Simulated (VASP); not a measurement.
# HfS3: the band gap, functional by functional, part 3 of 3

Aim: the gap of HfS3 on one structure at many levels of theory. The starting structure is a computed structure from the Materials Project. The atoms were first relaxed with LDA in that cell, in a run that isn't shown, and the relaxed structure is the one below. Meshes and data sets differ where the inputs say so.

VASP 6.6.1.

Results so far: LDA 0.978 eV; PBE 1.138 eV; r2SCAN 1.498 eV; TB-mBJ 2.028 eV; LDA + spin-orbit coupling 0.958 eV.

**7. Bands with r2SCAN + spin-orbit coupling**

Level of this step: r2SCAN, spin-orbit coupling; plane waves and PAW (Hf_pv, S) (VASP).

This run uses a 4×6×2 mesh.

INCAR

```
SYSTEM = HfS3
PREC = Accurate
ENCUT = 350
EDIFF = 1E-06
NELM = 100
ISMEAR = 0
SIGMA = 0.03
LREAL = .FALSE.
ALGO = Normal
METAGGA = R2SCAN
LASPH = .TRUE.
LNONCOLLINEAR = .TRUE.
MAGMOM = 0 0 0 0 0 0 0 0 0 0 0 0 0 0 0 0 0 0 0 0 0 0 0 0
NBANDS = 72
GGA_COMPAT = .FALSE.
LSORBIT = .TRUE.
LMAXMIX = 4
LORBIT = 11
LWAVE = .FALSE.
LCHARG = .FALSE.
KPAR = 4
NCORE = 2
```

POSCAR

```
HfS3
1.0
    5.1340115123      0.0000000000      0.0000000000
    0.0000000000      3.5988844500      0.0000000000
   -1.2058819440      0.0000000000      9.0894540011
Hf S
2 6
Direct
    0.7150253671      0.2500000000      0.3522013354
    0.2849746329      0.7500000000      0.6477986646
    0.4741911717      0.7500000000      0.1847290075
    0.5258088283      0.2500000000      0.8152709925
    0.7624604612      0.7500000000      0.5531895672
    0.2375395388      0.2500000000      0.4468104328
    0.1215191393      0.2500000000      0.8141795028
    0.8784808607      0.7500000000      0.1858204972
```

KPOINTS

```
Automatic mesh
0
Gamma
4 6 2
0 0 0
```

KPOINTS_OPT

```
Line mode
8
Line-mode
Reciprocal
  0.00000000   0.00000000   0.00000000 GAMMA
  0.00000000   0.00000000   0.50000000 Y

  0.00000000   0.00000000   0.50000000 Y
 -0.47133282   0.00000000   0.61070714 H

 -0.47133282   0.00000000   0.61070714 H
 -0.50000000   0.00000000   0.50000000 C

 -0.50000000   0.00000000   0.50000000 C
 -0.50000000   0.50000000   0.50000000 E

 -0.50000000   0.50000000   0.50000000 E
 -0.52866718   0.50000000   0.38929286 M1

 -0.52866718   0.50000000   0.38929286 M1
 -0.50000000   0.50000000   0.00000000 A

 -0.50000000   0.50000000   0.00000000 A
 -0.50000000   0.00000000   0.00000000 X

 -0.50000000   0.00000000   0.00000000 X
 -0.52866718   0.00000000   0.38929286 H1

 -0.47133282   0.50000000   0.61070714 M
  0.00000000   0.50000000   0.50000000 D

  0.00000000   0.50000000   0.50000000 D
  0.00000000   0.50000000   0.00000000 Z

  0.00000000   0.00000000   0.50000000 Y
  0.00000000   0.50000000   0.50000000 D
```

PAW data sets: Hf_pv and S (PBE family, release 64).

Run with:

```console
mpirun -np 8 vasp_ncl
```

Output:

```text
[banner, memory and clock lines left out]
running    8 mpi-ranks, on    1 nodes
[...]
[... a notice as in an earlier step ...]

 LDA part: xc-table for (None), standard interpolation
 POSCAR, INCAR and KPOINTS ok, starting setup
[...]
entering main loop
       N       E                     dE             d eps       ncg     rms          rms(c)
DAV:   1     0.179668568764E+03    0.17967E+03   -0.22288E+04  3728   0.106E+03
DAV:   2    -0.141384912180E+03   -0.32105E+03   -0.30604E+03  4344   0.277E+02
DAV:   3    -0.165000490255E+03   -0.23616E+02   -0.23288E+02  4296   0.680E+01
DAV:   4    -0.165662759578E+03   -0.66227E+00   -0.65869E+00  4368   0.127E+01
[...]
DAV:  14    -0.150697665416E+03   -0.96044E-05   -0.13230E-05  4168   0.181E-02    0.406E-02
DAV:  15    -0.150697661342E+03    0.40742E-05   -0.42754E-06  4064   0.936E-03    0.138E-02
DAV:  16    -0.150697661162E+03    0.17991E-06   -0.28220E-07  2392   0.311E-03
   1 F= -.15069766E+03 E0= -.15069766E+03  d E =-.200906E-23  mag=     0.0000    -0.0000     0.0000
 Start KPOINTS_OPT (optional k-point list driver)
k-point batch [1-24\88]
       N       E                     dE             ncg
DAV:   1    -0.129720141460E+04   -0.11344E+05     3712
DAV:   2    -0.927377428138E+04   -0.79766E+04     4328
DAV:   3    -0.992046288968E+04   -0.64669E+03     4360
DAV:   4    -0.994023102405E+04   -0.19768E+02     4360
[...]
DAV:   8    -0.994103648172E+04   -0.33018E-04     4072
DAV:   9    -0.994103648344E+04   -0.17270E-05     3080
DAV:  10    -0.994103648363E+04   -0.18716E-06     2776
[...]
k-point batch [73-88\88]
       N       E                     dE             ncg
DAV:   1     0.104995388502E+05   -0.18412E+05     2520
DAV:   2     0.539044265801E+04   -0.51091E+04     2880
DAV:   3     0.502871793827E+04   -0.36172E+03     2856
DAV:   4     0.501813435358E+04   -0.10584E+02     3016
DAV:   5     0.501786005184E+04   -0.27430E+00     2856
DAV:   6     0.501784818012E+04   -0.11872E-01     3136
DAV:   7     0.501784786989E+04   -0.31023E-03     2888
DAV:   8     0.501784785669E+04   -0.13207E-04     2744
DAV:   9     0.501784785609E+04   -0.60229E-06     1976
```

Wall time 7.6 min (8 MPI ranks of Intel Xeon Platinum 8559C (Emerald Rapids), shared host); peak memory 3.5 GiB.

Parts of OUTCAR (step 7):

```text
  Total        0.7405423      1.3450099      2.8923086      0.0000000      0.0000000     -0.0309073
  in kB        7.0647682     12.8313849     27.5926030      0.0000000      0.0000000     -0.2948557
  external PRESSURE =      15.8295854 kB  Pullay stress =       0.0000000 kB

 POSITION                                       TOTAL-FORCE (eV/Angst)
 -----------------------------------------------------------------------------------
      3.24624      0.89972      3.20132         0.000250      0.000000      0.003334
      0.68189      2.69916      5.88814        -0.000250      0.000000     -0.003334
      2.21174      2.69916      1.67909         0.059842     -0.000000     -0.271008
      1.71639      0.89972      7.41037        -0.059842      0.000000      0.271008
      3.24740      2.69916      5.02819        -0.000136      0.000000      0.023989
      0.68073      0.89972      4.06126         0.000136      0.000000     -0.023989
     -0.35792      0.89972      7.40045         0.053967     -0.000000      0.292603
      4.28605      2.69916      1.68901        -0.053967      0.000000     -0.292603
 -----------------------------------------------------------------------------------
    total drift:                               -0.000000      0.000000      0.000000

  FREE ENERGIE OF THE ION-ELECTRON SYSTEM (eV)
  ---------------------------------------------------
  free  energy   TOTEN  =      -150.6976611618 eV

  energy  without entropy=     -150.6976611618  energy(sigma->0) =     -150.69766116

 magnetization (y)
# of ion       s       p       d       tot
------------------------------------------
    1       -0.000  -0.000   0.000   0.000
    2       -0.000  -0.000   0.000   0.000
    3        0.000   0.000   0.000   0.000
    4        0.000   0.000   0.000   0.000
    5        0.000  -0.000   0.000  -0.000
    6        0.000  -0.000   0.000  -0.000
    7       -0.000  -0.000   0.000  -0.000
    8       -0.000  -0.000   0.000  -0.000
--------------------------------------------------
tot         -0.000  -0.000   0.000   0.000

[... 4 parts as in an earlier step ...]

[... 1 further part left out ...]
[key lines of the parts left out:]
E-fermi :   3.8185
```

r2SCAN + spin-orbit coupling gives a least gap of 1.480 eV, and a least direct gap of 1.508 eV. The least gap is -0.018 eV from that of r2SCAN, on another mesh, which alone can move a gap by some hundredths of an eV.

**8. Bands with TB-mBJ + spin-orbit coupling**

This run uses a 4×6×2 mesh.

Edit INCAR of step 7 so:

```diff
@@ -4,3 +4,3 @@
 EDIFF = 1E-06
-NELM = 100
+NELM = 150
 ISMEAR = 0
@@ -9,3 +9,3 @@
 ALGO = Normal
-METAGGA = R2SCAN
+METAGGA = MBJ
 LASPH = .TRUE.
```

POSCAR is that of step 7.

KPOINTS is that of step 7.

KPOINTS_OPT is that of step 7.

Run with:

```console
mpirun -np 8 vasp_ncl
```

Output:

```text
[... set-up lines as in an earlier step ...]
 entering main loop
       N       E                     dE             d eps       ncg     rms          rms(c)
DAV:   1     0.204258538625E+04    0.20426E+04   -0.21810E+04  3736   0.103E+03
DAV:   2     0.173032862090E+04   -0.31226E+03   -0.29750E+03  4280   0.272E+02
DAV:   3     0.170737916929E+04   -0.22949E+02   -0.22524E+02  4328   0.657E+01
DAV:   4     0.170668545399E+04   -0.69372E+00   -0.68957E+00  4440   0.120E+01
[...]
DAV:  78     0.171736757226E+04   -0.19828E-05    0.37049E-12  1760   0.573E-06    0.193E-05
DAV:  79     0.171736756988E+04   -0.23751E-05    0.34352E-12  1752   0.603E-06    0.731E-06
DAV:  80     0.171736756898E+04   -0.90334E-06   -0.39364E-12  1752   0.337E-06
   1 F= 0.17173676E+04 E0= 0.17173676E+04  d E =-.189408E-18  mag=     0.0000    -0.0000     0.0000
 Start KPOINTS_OPT (optional k-point list driver)
k-point batch [1-24\88]
       N       E                     dE             ncg
DAV:   1    -0.510929736612E+03   -0.10558E+05     3712
DAV:   2    -0.835892148151E+04   -0.78480E+04     4288
DAV:   3    -0.896380029945E+04   -0.60488E+03     4360
DAV:   4    -0.898162240519E+04   -0.17822E+02     4400
DAV:   5    -0.898232184384E+04   -0.69944E+00     4600
DAV:   6    -0.898234035677E+04   -0.18513E-01     4512
DAV:   7    -0.898234108746E+04   -0.73069E-03     4648
DAV:   8    -0.898234111336E+04   -0.25902E-04     4088
DAV:   9    -0.898234111428E+04   -0.92366E-06     2928
[...]
k-point batch [73-88\88]
       N       E                     dE             ncg
DAV:   1     0.110465602804E+05   -0.17865E+05     2512
DAV:   2     0.602025069263E+04   -0.50263E+04     2888
DAV:   3     0.568978541438E+04   -0.33047E+03     2840
DAV:   4     0.568002350330E+04   -0.97619E+01     3072
DAV:   5     0.567975310800E+04   -0.27040E+00     2952
DAV:   6     0.567974149578E+04   -0.11612E-01     3160
DAV:   7     0.567974118107E+04   -0.31470E-03     3008
DAV:   8     0.567974116985E+04   -0.11219E-04     2768
DAV:   9     0.567974116943E+04   -0.42730E-06     1960
```

Wall time 5.6 min (8 MPI ranks); peak memory 3.5 GiB.

From OUTCAR (step 8):

```text
  Total       -3.0240787    -16.3695077    -12.7868240      0.0000000      0.0000000      0.1068110
  in kB      -28.8496885   -156.1649853   -121.9862084      0.0000000      0.0000000      1.0189760
  external PRESSURE =    -102.3336274 kB  Pullay stress =       0.0000000 kB

 POSITION                                       TOTAL-FORCE (eV/Angst)
 -----------------------------------------------------------------------------------
      3.24624      0.89972      3.20132         0.005823      0.000000      0.077950
      0.68189      2.69916      5.88814        -0.005823      0.000000     -0.077950
      2.21174      2.69916      1.67909         0.735912      0.000000      1.061583
      1.71639      0.89972      7.41037        -0.735912      0.000000     -1.061583
      3.24740      2.69916      5.02819        -0.012697      0.000000     -1.435161
      0.68073      0.89972      4.06126         0.012697      0.000000      1.435161
     -0.35792      0.89972      7.40045         0.743902      0.000000     -1.093147
      4.28605      2.69916      1.68901        -0.743902     -0.000000      1.093147
 -----------------------------------------------------------------------------------
    total drift:                               -0.000000      0.000000      0.000000

  FREE ENERGIE OF THE ION-ELECTRON SYSTEM (eV)
  ---------------------------------------------------
  free  energy   TOTEN  =      1717.3675689810 eV

  energy  without entropy=     1717.3675689810  energy(sigma->0) =     1717.36756898

 magnetization (y)
# of ion       s       p       d       tot
------------------------------------------
    1       -0.000  -0.000  -0.000  -0.000
    2       -0.000  -0.000  -0.000  -0.000
    3        0.000   0.000   0.000   0.000
    4        0.000   0.000   0.000   0.000
    5        0.000   0.000   0.000   0.000
    6        0.000   0.000   0.000   0.000
    7        0.000   0.000   0.000   0.000
    8        0.000   0.000   0.000   0.000
--------------------------------------------------
tot          0.000   0.000  -0.000   0.000

[... 4 parts as in an earlier step ...]

[... 1 further part left out ...]
[key lines of the parts left out:]
E-fermi :   3.9327
```

TB-mBJ + spin-orbit coupling gives a least gap of 2.009 eV, and a least direct gap of 2.040 eV. The least gap is -0.019 eV from that of TB-mBJ, on another mesh, which alone can move a gap by some hundredths of an eV.

**9. Bands with HSE06**

HSE06 mixes in a quarter of exact exchange at short range, at far higher cost; in semiconductors this cures much of the gap error, while metals seldom gain. This run uses a 3×4×2 mesh. Its starting orbitals come from a semilocal run on the same mesh, not shown.

INCAR

```
SYSTEM = HfS3
PREC = Accurate
ENCUT = 350
EDIFF = 1E-06
NELM = 100
ISMEAR = 0
SIGMA = 0.03
LREAL = .FALSE.
ALGO = Normal
LHFCALC = .TRUE.
AEXX = 0.25
GGA = PE
HFSCREEN = 0.2
LASPH = .TRUE.
NBANDS = 36
PRECFOCK = Fast
LORBIT = 11
LWAVE = .FALSE.
LCHARG = .FALSE.
KPAR = 2
```

POSCAR is that of step 8.

KPOINTS

```
Automatic mesh
0
Gamma
3 4 2
0 0 0
```

KPOINTS_OPT is that of step 8.

Run with:

```console
mpirun -np 8 vasp_std
```

Output:

```text
[banner, memory and clock lines left out]
running    8 mpi-ranks, on    1 nodes
[...]
[... a notice as in an earlier step ...]

 LDA part: xc-table for (Slater+PW92), standard interpolation
 found WAVECAR, reading the header
 POSCAR, INCAR and KPOINTS ok, starting setup
[...]
reading WAVECAR
 the WAVECAR file was read successfully
 initial charge from wavefunction
 entering main loop
       N       E                     dE             d eps       ncg     rms          rms(c)
DAV:   1    -0.647406455357E+02   -0.64741E+02   -0.35924E+00   932   0.938E+00    0.539E+00
DAV:   2    -0.647380574271E+02    0.25881E-02   -0.18155E-01  1036   0.211E+00    0.416E+00
DAV:   3    -0.647216449201E+02    0.16413E-01   -0.74778E-02  1000   0.114E+00    0.351E+00
DAV:   4    -0.647229090956E+02   -0.12642E-02   -0.10959E-02  1044   0.390E-01    0.245E+00
[...]
DAV:   8    -0.647215842132E+02    0.21203E-04   -0.14763E-05  1056   0.218E-02    0.208E-01
DAV:   9    -0.647215795160E+02    0.46972E-05   -0.99951E-06  1040   0.154E-02    0.123E-01
DAV:  10    -0.647215786006E+02    0.91535E-06   -0.21533E-06   728   0.806E-03
   1 F= -.64721579E+02 E0= -.64721579E+02  d E =-.224719E-16
 Start KPOINTS_OPT (optional k-point list driver)
k-point batch [1-12\88]
       N       E                     dE             ncg
DAV:   1    -0.982922213824E+03   -0.37801E+04      920
DAV:   2    -0.494773809575E+04   -0.39648E+04     1016
DAV:   3    -0.545387634461E+04   -0.50614E+03     1012
DAV:   4    -0.548537002726E+04   -0.31494E+02     1248
[...]
DAV:   8    -0.548666869808E+04   -0.59135E-04     1020
DAV:   9    -0.548666870055E+04   -0.24724E-05      756
DAV:  10    -0.548666870071E+04   -0.15680E-06      732
[...]
k-point batch [85-88\88]
       N       E                     dE             ncg
DAV:   1     0.694255985025E+04   -0.53327E+04      304
DAV:   2     0.563040882737E+04   -0.13122E+04      344
DAV:   3     0.548246554039E+04   -0.14794E+03      344
DAV:   4     0.547723828839E+04   -0.52273E+01      384
DAV:   5     0.547708883124E+04   -0.14946E+00      380
DAV:   6     0.547708390090E+04   -0.49303E-02      340
DAV:   7     0.547708377226E+04   -0.12864E-03      368
DAV:   8     0.547708376818E+04   -0.40826E-05      332
DAV:   9     0.547708376803E+04   -0.14694E-06      240
```

Run time: 14 min. Hardware: 8 MPI ranks; peak memory 2.3 GiB; 1.8 h of CPU time.

OUTCAR, selected parts (step 9):

```text
 POSITION                                       TOTAL-FORCE (eV/Angst)
 -----------------------------------------------------------------------------------
      3.24624      0.89972      3.20132        -0.000483     -0.000000     -0.022053
      0.68189      2.69916      5.88814         0.000483     -0.000000      0.022053
      2.21174      2.69916      1.67909         0.201463     -0.000000     -0.148000
      1.71639      0.89972      7.41037        -0.201463      0.000000      0.148000
      3.24740      2.69916      5.02819         0.000657     -0.000000     -0.033983
      0.68073      0.89972      4.06126        -0.000657     -0.000000      0.033983
     -0.35792      0.89972      7.40045         0.192088     -0.000000      0.174852
      4.28605      2.69916      1.68901        -0.192088     -0.000000     -0.174852
 -----------------------------------------------------------------------------------
    total drift:                                0.000003     -0.000003      0.000032

  FREE ENERGIE OF THE ION-ELECTRON SYSTEM (eV)
  ---------------------------------------------------
  free  energy   TOTEN  =       -64.7215786006 eV

  energy  without entropy=      -64.7215786006  energy(sigma->0) =      -64.72157860

[... 1 part as in an earlier step ...]

[... 2 further parts left out ...]
[key lines of the parts left out:]
E-fermi :   3.4415
```

HSE06 gives a least gap of 1.991 eV, and a least direct gap of 2.018 eV. The least gap is +1.013 eV from that of LDA, on another mesh, which alone can move a gap by some hundredths of an eV.

**10. Comparison**

| level | gap (eV) | least direct gap (eV) | mesh | core minutes |
| --- | --- | --- | --- | --- |
| LDA | 0.978 | 1.004 | 4×6×4 | 5.6 |
| PBE | 1.138 | 1.163 | 4×6×4 | 4.13 |
| r2SCAN | 1.498 | 1.528 | 4×6×4 | 11.5 |
| TB-mBJ | 2.028 | 2.061 | 4×6×4 | 13.6 |
| LDA + spin-orbit coupling | 0.958 | 0.983 | 4×6×2 | 16.9 |
| r2SCAN + spin-orbit coupling | 1.48 | 1.508 | 4×6×2 | 60.5 |
| TB-mBJ + spin-orbit coupling | 2.009 | 2.04 | 4×6×2 | 44.9 |
| HSE06 | 1.991 | 2.018 | 3×4×2 | 113.0 |

Core minutes are wall time times ranks of the run shown, on a shared host.

**11. What came out**

| Property | Result |
| --- | --- |
| gap, LDA | 0.978 eV |
| gap, PBE | 1.138 eV |
| gap, r2SCAN | 1.498 eV |
| gap, TB-mBJ | 2.028 eV |
| gap, LDA + spin-orbit coupling | 0.958 eV |
| gap, r2SCAN + spin-orbit coupling | 1.480 eV |
| gap, TB-mBJ + spin-orbit coupling | 2.009 eV |
| gap, HSE06 | 1.991 eV |

What this shows: Without spin-orbit coupling the gap of HfS3 runs from 0.978 eV (LDA) to 2.028 eV (TB-mBJ). HSE06 gives +0.85 eV from PBE, on another mesh, which alone can move a gap by some hundredths of an eV. TB-mBJ lies +0.04 eV from HSE06, on another mesh, which alone can move a gap by some hundredths of an eV. Spin-orbit coupling changes the LDA gap by -0.020 eV, on another mesh, which alone can move a gap by some hundredths of an eV. Spin-orbit coupling changes the r2SCAN gap by -0.018 eV, on another mesh, which alone can move a gap by some hundredths of an eV. Spin-orbit coupling changes the TB-mBJ gap by -0.019 eV, on another mesh, which alone can move a gap by some hundredths of an eV. These are gaps between Kohn-Sham or generalised Kohn-Sham levels of a static lattice, without excitons or temperature. Further runs on this material are not shown.

[Lines on the potential files, build, host, timing and source positions are cut from VASP's logs without a mark.]

[Logs are printed without paths, hosts, clocks, repeated set-up lines and the standing remarks that a program may print on its own settings, such as how far it seeks lower states.]

[Hosts, paths, dates, database ids (printed as entryN), source tags and the programs' standing remarks are cut or masked in the printed files.]
